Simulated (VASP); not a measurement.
# AgB2 (P6/mmm) in VASP: a series of runs

One crystal, AgB2, is run at these levels: r2SCAN; tasks: single point.

All numbers are computed with VASP 6.6.1; they aren't measurements. Logs are shortened: lines on timing, memory, paths and dates and some standing lists are left out, and cuts for length are marked.

## Step 1: The crystal as given

It takes space group P6/mmm (No. 191, hexagonal). The conventional cell has a = 3.000 Å, b = 3.000 Å, c = 3.240 Å, α = 90.00°, β = 90.00°, γ = 120.00°. Ag (site symmetry 6/mmm) has 12 B at 2.37 Å as nearest neighbours. B (site symmetry -6m2) is surrounded by 3 B at 1.73 Å.

## Step 2: Single point, r2SCAN

The input, INCAR:

```
SYSTEM = AgB2
PREC = Accurate
ENCUT = 280
EDIFF = 1E-6
ISMEAR = 0
SIGMA = 0.05
LREAL = .False.
LASPH = .True.
NELM = 100
ALGO = Normal
ISIF = 2
LWAVE = .False.
LCHARG = .False.
METAGGA = R2SCAN
LMIXTAU = .True.
ADDGRID = .False.
```

The input, KPOINTS:

```
regular mesh
0
Gamma
  4 4 3
  0 0 0
```

The input, POSCAR:

```
AgB2
1.0
    3.0000000000      0.0000000000      0.0000000000
   -1.5000000000      2.5980762114      0.0000000000
    0.0000000000      0.0000000000      3.2400000000
Ag B
1 2
Direct
    0.0172000000      0.0014340000     -0.0107780000
    0.6537670000      0.3220700000      0.4709270000
    0.3421410000      0.7037590000      0.5156140000
```

Potentials or basis: VASP PAW PBE potentials, release 64 (Ag, B).

Run with:

```console
$ cat potpaw_PBE.64/Ag/POTCAR potpaw_PBE.64/B/POTCAR > POTCAR
$ mpirun -np 1 vasp_std > vasp.out
```

OUTCAR:

```text
SYSTEM = AgB2
   PREC = Accurate
   ENCUT = 280
   EDIFF = 1E-6
   ISMEAR = 0
   LREAL = .False.
   LASPH = .True.
   NELM = 100
   ISIF = 2
   METAGGA = R2SCAN

 Found     26 irreducible k-points:

 Following reciprocal coordinates:
            Coordinates               Weight
  0.000000  0.000000  0.000000      1.000000
  0.250000 -0.000000  0.000000      2.000000
  0.000000  0.250000  0.000000      2.000000
 -0.250000  0.250000  0.000000      2.000000
  0.500000 -0.000000  0.000000      1.000000
  0.000000  0.500000  0.000000      1.000000
   k-points           NKPTS =     26   k-points in BZ     NKDIM =     26   number of bands    NBANDS=     12
   number of dos      NEDOS =    301   number of ions     NIONS =      3
   total plane-waves  NPLWV =   4608
   dimension x,y,z NGX =    16 NGY =   16 NGZ =   18
   dimension x,y,z NGXF=    32 NGYF=   32 NGZF=   36
   ions per type =               1   2
   NGX,Y,Z   is equivalent  to a cutoff of   8.87,  8.87,  9.24 a.u.
   NGXF,Y,Z  is equivalent  to a cutoff of  17.73, 17.73, 18.47 a.u.
 SYSTEM =  AgB2
   PREC   = accura    normal or accurate (medium, high low for compatibility)
   ISTART =      0    job   : 0-new  1-cont  2-samecut
   ICHARG =      2    charge: 1-file 2-atom 10-const
   ISPIN  =      1    spin polarized calculation?
   LNONCOLLINEAR =      F non collinear calculations
   LSORBIT =      F    spin-orbit coupling
   LASPH  =      T    aspherical Exc in radial PAW
   ENCUT  =  280.0 eV  20.58 Ry    4.54 a.u.   4.09  4.09  4.42*2*pi/ulx,y,z
   NELM   =    100;   NELMIN=  2; NELMDL= -5     # of ELM steps
   EDIFF  = 0.1E-05   stopping-criterion for ELM
   LREAL  =      F    real-space projection
   EDIFFG = 0.1E-04   stopping-criterion for IOM
   NSW    =      0    number of steps for IOM
   IBRION =     -1    ionic relax: 0-MD 1-quasi-New 2-CG
   NFREE  =      0    steps in history (QN), initial steepest desc. (CG)
   ISIF   =      2    stress and relaxation
   ISYM   =      2    0-nonsym 1-usesym 2-fastsym
   POTIM  = 0.5000    time-step for ionic-motion
   TEBEG  =    0.0;   TEEND  =   0.0 temperature during run
   PSTRESS=    0.0 pullay stress
   NELECT =      17.0000    total number of electrons
   NUPDOWN=      -1.0000    fix difference up-down
   EMIN   =  10.00;   EMAX   =-10.00  energy-range for DOS
   EFERMI =   0.00;   METHOD = LEGACY
   ISMEAR =     0;   SIGMA  =   0.05  broadening in eV -4-tet -1-fermi 0-gaus
   EFERMI_NEDOS =   21; number of points for ismear=-14 and -15
   IALGO  =     38    algorithm
   IMIX   =      4    mixing-type and parameters
     AMIX     =   0.40;   BMIX     =  1.00
     AMIX_MAG =   1.60;   BMIX_MAG =  1.00
  volume/ion in A,a.u.               =       8.42        56.81
  Fermi-wavevector in a.u.,A,eV,Ry     =   1.434779  2.711340 28.008838  2.058591
  Thomas-Fermi vector in A             =   2.554150
   LORBIT       =      0    0 simple, 1 ext, 2 COOP (PROOUT), +10 PAW based schemes
   METAGGA = R2SCAN    functional components
   LHFCALC =     F    Hartree Fock is set to
   AEXX    =    0.0000 exact exchange contribution
   IVDW    =     0    specifies the selected vdW correction
   LEPSILON=     F    determine dielectric tensor
   LRPA    =     F    only Hartree local field effects (RPA)
 non-spin polarized calculation
 Gauss-broadening in eV      SIGMA  =   0.05
  energy-cutoff  :      280.00
  volume of cell :       25.25
 maximum number of plane-waves:       280
   NGX =  9   NGY =  9   NGZ =  9

 number of electron      17.0000003 magnetization

 Free energy of the ion-electron system (eV)
  ---------------------------------------------------
  ext. energy  EPLUGINS =         0.00000000
  ---------------------------------------------------
  free energy    TOTEN  =       -32.85677971 eV

  energy without entropy =      -32.85117314  energy(sigma->0) =      -32.85397642

 E-fermi :  10.4929     XC(G=0): -14.2711

 val. band max:       10.4719392713   @ k =  -0.2500   0.2500   0.3333
 cond. band min:      10.4951428853   @ k =   0.2500  -0.0000   0.0000
 fundamental gap:      0.0232036141
 Fermi energy:        10.4928793738

 k-point     1 :       0.0000    0.0000    0.0000
  band No.  band energies     occupation
      1      -4.5320      2.00000
      2       3.3429      2.00000
      3       3.7282      2.00000
      4       3.9196      2.00000
      5       5.3680      2.00000
      6       5.4972      2.00000
      7       7.3744      2.00000
      8      10.9772      0.00000
      9      12.6573      0.00000
     10      15.4543      0.00000
     11      16.4203      0.00000
     12      17.4628      0.00000

 k-point     2 :       0.2500   -0.0000    0.0000
  band No.  band energies     occupation
      1      -3.2921      2.00000
      2       2.8421      2.00000
      3       3.6348      2.00000
      4       3.7921      2.00000
      5       4.5698      2.00000
      6       5.3107      2.00000
      7       8.2251      2.00000
      8       9.3096      2.00000
      9      10.4951      0.94895
     10      16.0456      0.00000
     11      17.1735      0.00000
     12      19.2063      0.00000

 k-point     3 :       0.0000    0.2500    0.0000
  band No.  band energies     occupation
      1      -3.3273      2.00000
      2       2.7126      2.00000
      3       3.6557      2.00000
      4       3.9705      2.00000
      5       4.6838      2.00000
      6       5.2411      2.00000
      7       8.1963      2.00000
      8       9.5145      2.00000
      9      10.2352      2.00000
     10      16.0574      0.00000
     11      17.6291      0.00000
     12      19.1115      0.00000

 k-point     4 :      -0.2500    0.2500    0.0000
  band No.  band energies     occupation
      1      -3.2913      2.00000
      2       2.8450      2.00000
      3       3.6540      2.00000
      4       3.7865      2.00000
      5       4.5534      2.00000
      6       5.3209      2.00000
      7       8.2406      2.00000
      8       9.2418      2.00000
      9      10.4986      0.87133
     10      16.0507      0.00000
     11      17.2306      0.00000
     12      19.2198      0.00000

 k-point     5 :       0.5000   -0.0000    0.0000
  band No.  band energies     occupation
      1      -0.2719      2.00000
      2       0.1111      2.00000
      3       2.9220      2.00000
      4       3.3462      2.00000
      5       5.1353      2.00000
      6       6.0042      2.00000
      7       7.0501      2.00000
      8       7.2765      2.00000
      9      13.9746      0.00000
     10      15.1151      0.00000
     11      17.0943      0.00000
     12      17.5999      0.00000

 k-point     6 :       0.0000    0.5000    0.0000
  band No.  band energies     occupation
      1      -0.7235      2.00000
      2       0.3841      2.00000
      3       3.1462      2.00000
      4       3.4358      2.00000
      5       5.0573      2.00000
      6       5.9963      2.00000
      7       7.2070      2.00000
      8       7.4599      2.00000
      9      12.8658      0.00000
     10      15.5974      0.00000
     11      17.3927      0.00000
     12      17.6259      0.00000

 [... further k-points ...]
[... 5 lines left out ...]
  --------------------------------------------------------------------------------------
  -------------------------------------------------------------------------------------
  Total        5.6763091      7.7977519     12.7473601     -0.0070174      0.1785852      0.0425065
  in kB      360.1293073    494.7227088    808.7470078     -0.4452145     11.3302101      2.6967939
  external PRESSURE =     554.5330080 kB  Pullay stress =       0.0000000 kB

 VOLUME and BASIS-vectors are now :
 -----------------------------------------------------------------------------
  energy-cutoff  :      280.00
  volume of cell :       25.25
      direct lattice vectors                 reciprocal lattice vectors
     3.000000000  0.000000000  0.000000000     0.333333333  0.192450090  0.000000000
    -1.500000000  2.598076211  0.000000000     0.000000000  0.384900179  0.000000000
     0.000000000  0.000000000  3.240000000     0.000000000  0.000000000  0.308641975

 POSITION                                       TOTAL-FORCE (eV/Angst)
 -----------------------------------------------------------------------------------
      0.04945      0.00373      3.20508        -0.189359      0.040627      0.224677
      1.47820      0.83676      1.52580         0.271824      1.374896      0.867674
     -0.02922      1.82842      1.67059        -0.082465     -1.415522     -1.092351
 -----------------------------------------------------------------------------------
    total drift:                                0.000830      0.000658     -0.000883

  FREE ENERGIE OF THE ION-ELECTRON SYSTEM (eV)
  ---------------------------------------------------
  free  energy   TOTEN  =       -32.8567797069 eV

  energy  without entropy=      -32.8511731352  energy(sigma->0) =      -32.85397642
```

It took 8.5 s on 1 thread of Intel Xeon 6975P-C (Granite Rapids), shared host; peak memory 0.11 GiB.

The run converged, but a check on its numbers failed (symmetry, net force, bounds or a known fault of this set-up), so they aren't taken as properties of the crystal.

Caveat: the k mesh is coarse (spacing up to 0.65 Å⁻¹), so the values aren't converged; the cutoff lies under the usual one of these potentials, so the numbers hold a large basis-set error; the PAW data sets were made with another functional, which shifts forces and pressure a little.

## Step 3: Single point, r2SCAN

Changes to INCAR since step 2:

```diff
@@ -2,3 +2,3 @@
 PREC = Accurate
-ENCUT = 280
+ENCUT = 460
 EDIFF = 1E-6
```

The input, KPOINTS:

```
regular mesh
0
Gamma
  3 3 3
  0 0 0
```

The input, POSCAR:

```
AgB2
1.0
    3.0000000000      0.0000000000      0.0000000000
   -1.5000000000      2.5980762114      0.0000000000
    0.0000000000      0.0000000000      3.2400000000
Ag B
1 2
Direct
    0.0000000000      0.0000000000      0.0000000000
    0.6666666667      0.3333333333      0.5000000000
    0.3333333333      0.6666666667      0.5000000000
```

Potentials or basis: VASP PAW PBE potentials, release 64 (Ag, B).

Run with:

```console
$ cat potpaw_PBE.64/Ag/POTCAR potpaw_PBE.64/B/POTCAR > POTCAR
$ mpirun -np 1 vasp_std > vasp.out
```

Wall time 8 s (1 thread of Intel Xeon 6975P-C (Granite Rapids), shared host); peak memory 0.14 GiB.

The run converged, but some of its settings lie outside the range that counts as converged, so its numbers aren't taken as properties of the crystal.

Results:

```yaml
Free_energy: -33.0989 eV
Pressure: 53.1 GPa
Band_gap_on_the_k_mesh: none (metal or under the smearing width)
```

Caveat: the k mesh is coarse (spacing up to 0.81 Å⁻¹), so the values aren't converged; the pressure on the cell as given is tens of GPa; the PAW data sets were made with another functional, which shifts forces and pressure a little.

## Step 4: Single point, r2SCAN

INCAR is that of step 3.

KPOINTS is that of step 3.

The input, POSCAR:

```
AgB2
1.0
    3.0000000000      0.0000000000      0.0000000000
   -1.5000000000      2.5980762114      0.0000000000
    0.0000000000      0.0000000000      3.2400000000
Ag B
1 2
Direct
    0.0172000000      0.0014340000     -0.0107780000
    0.6537670000      0.3220700000      0.4709270000
    0.3421410000      0.7037590000      0.5156140000
```

Run with:

```console
$ cat potpaw_PBE.64/Ag/POTCAR potpaw_PBE.64/B/POTCAR > POTCAR
$ mpirun -np 1 vasp_std > vasp.out
```

Run time: 9.5 s. Hardware: 1 thread of Intel Xeon 6975P-C (Granite Rapids), shared host; peak memory 0.14 GiB.

The run converged, but some of its settings lie outside the range that counts as converged, so its numbers aren't taken as properties of the crystal.

What came out:

```
Free energy            : -32.8782 eV
Pressure               : 56.2 GPa
Largest force          : 1.995 eV/Å
Band gap on the k mesh : none (metal or under the smearing width)
```

Caveat: the k mesh is coarse (spacing up to 0.81 Å⁻¹), so the values aren't converged; the PAW data sets were made with another functional, which shifts forces and pressure a little.
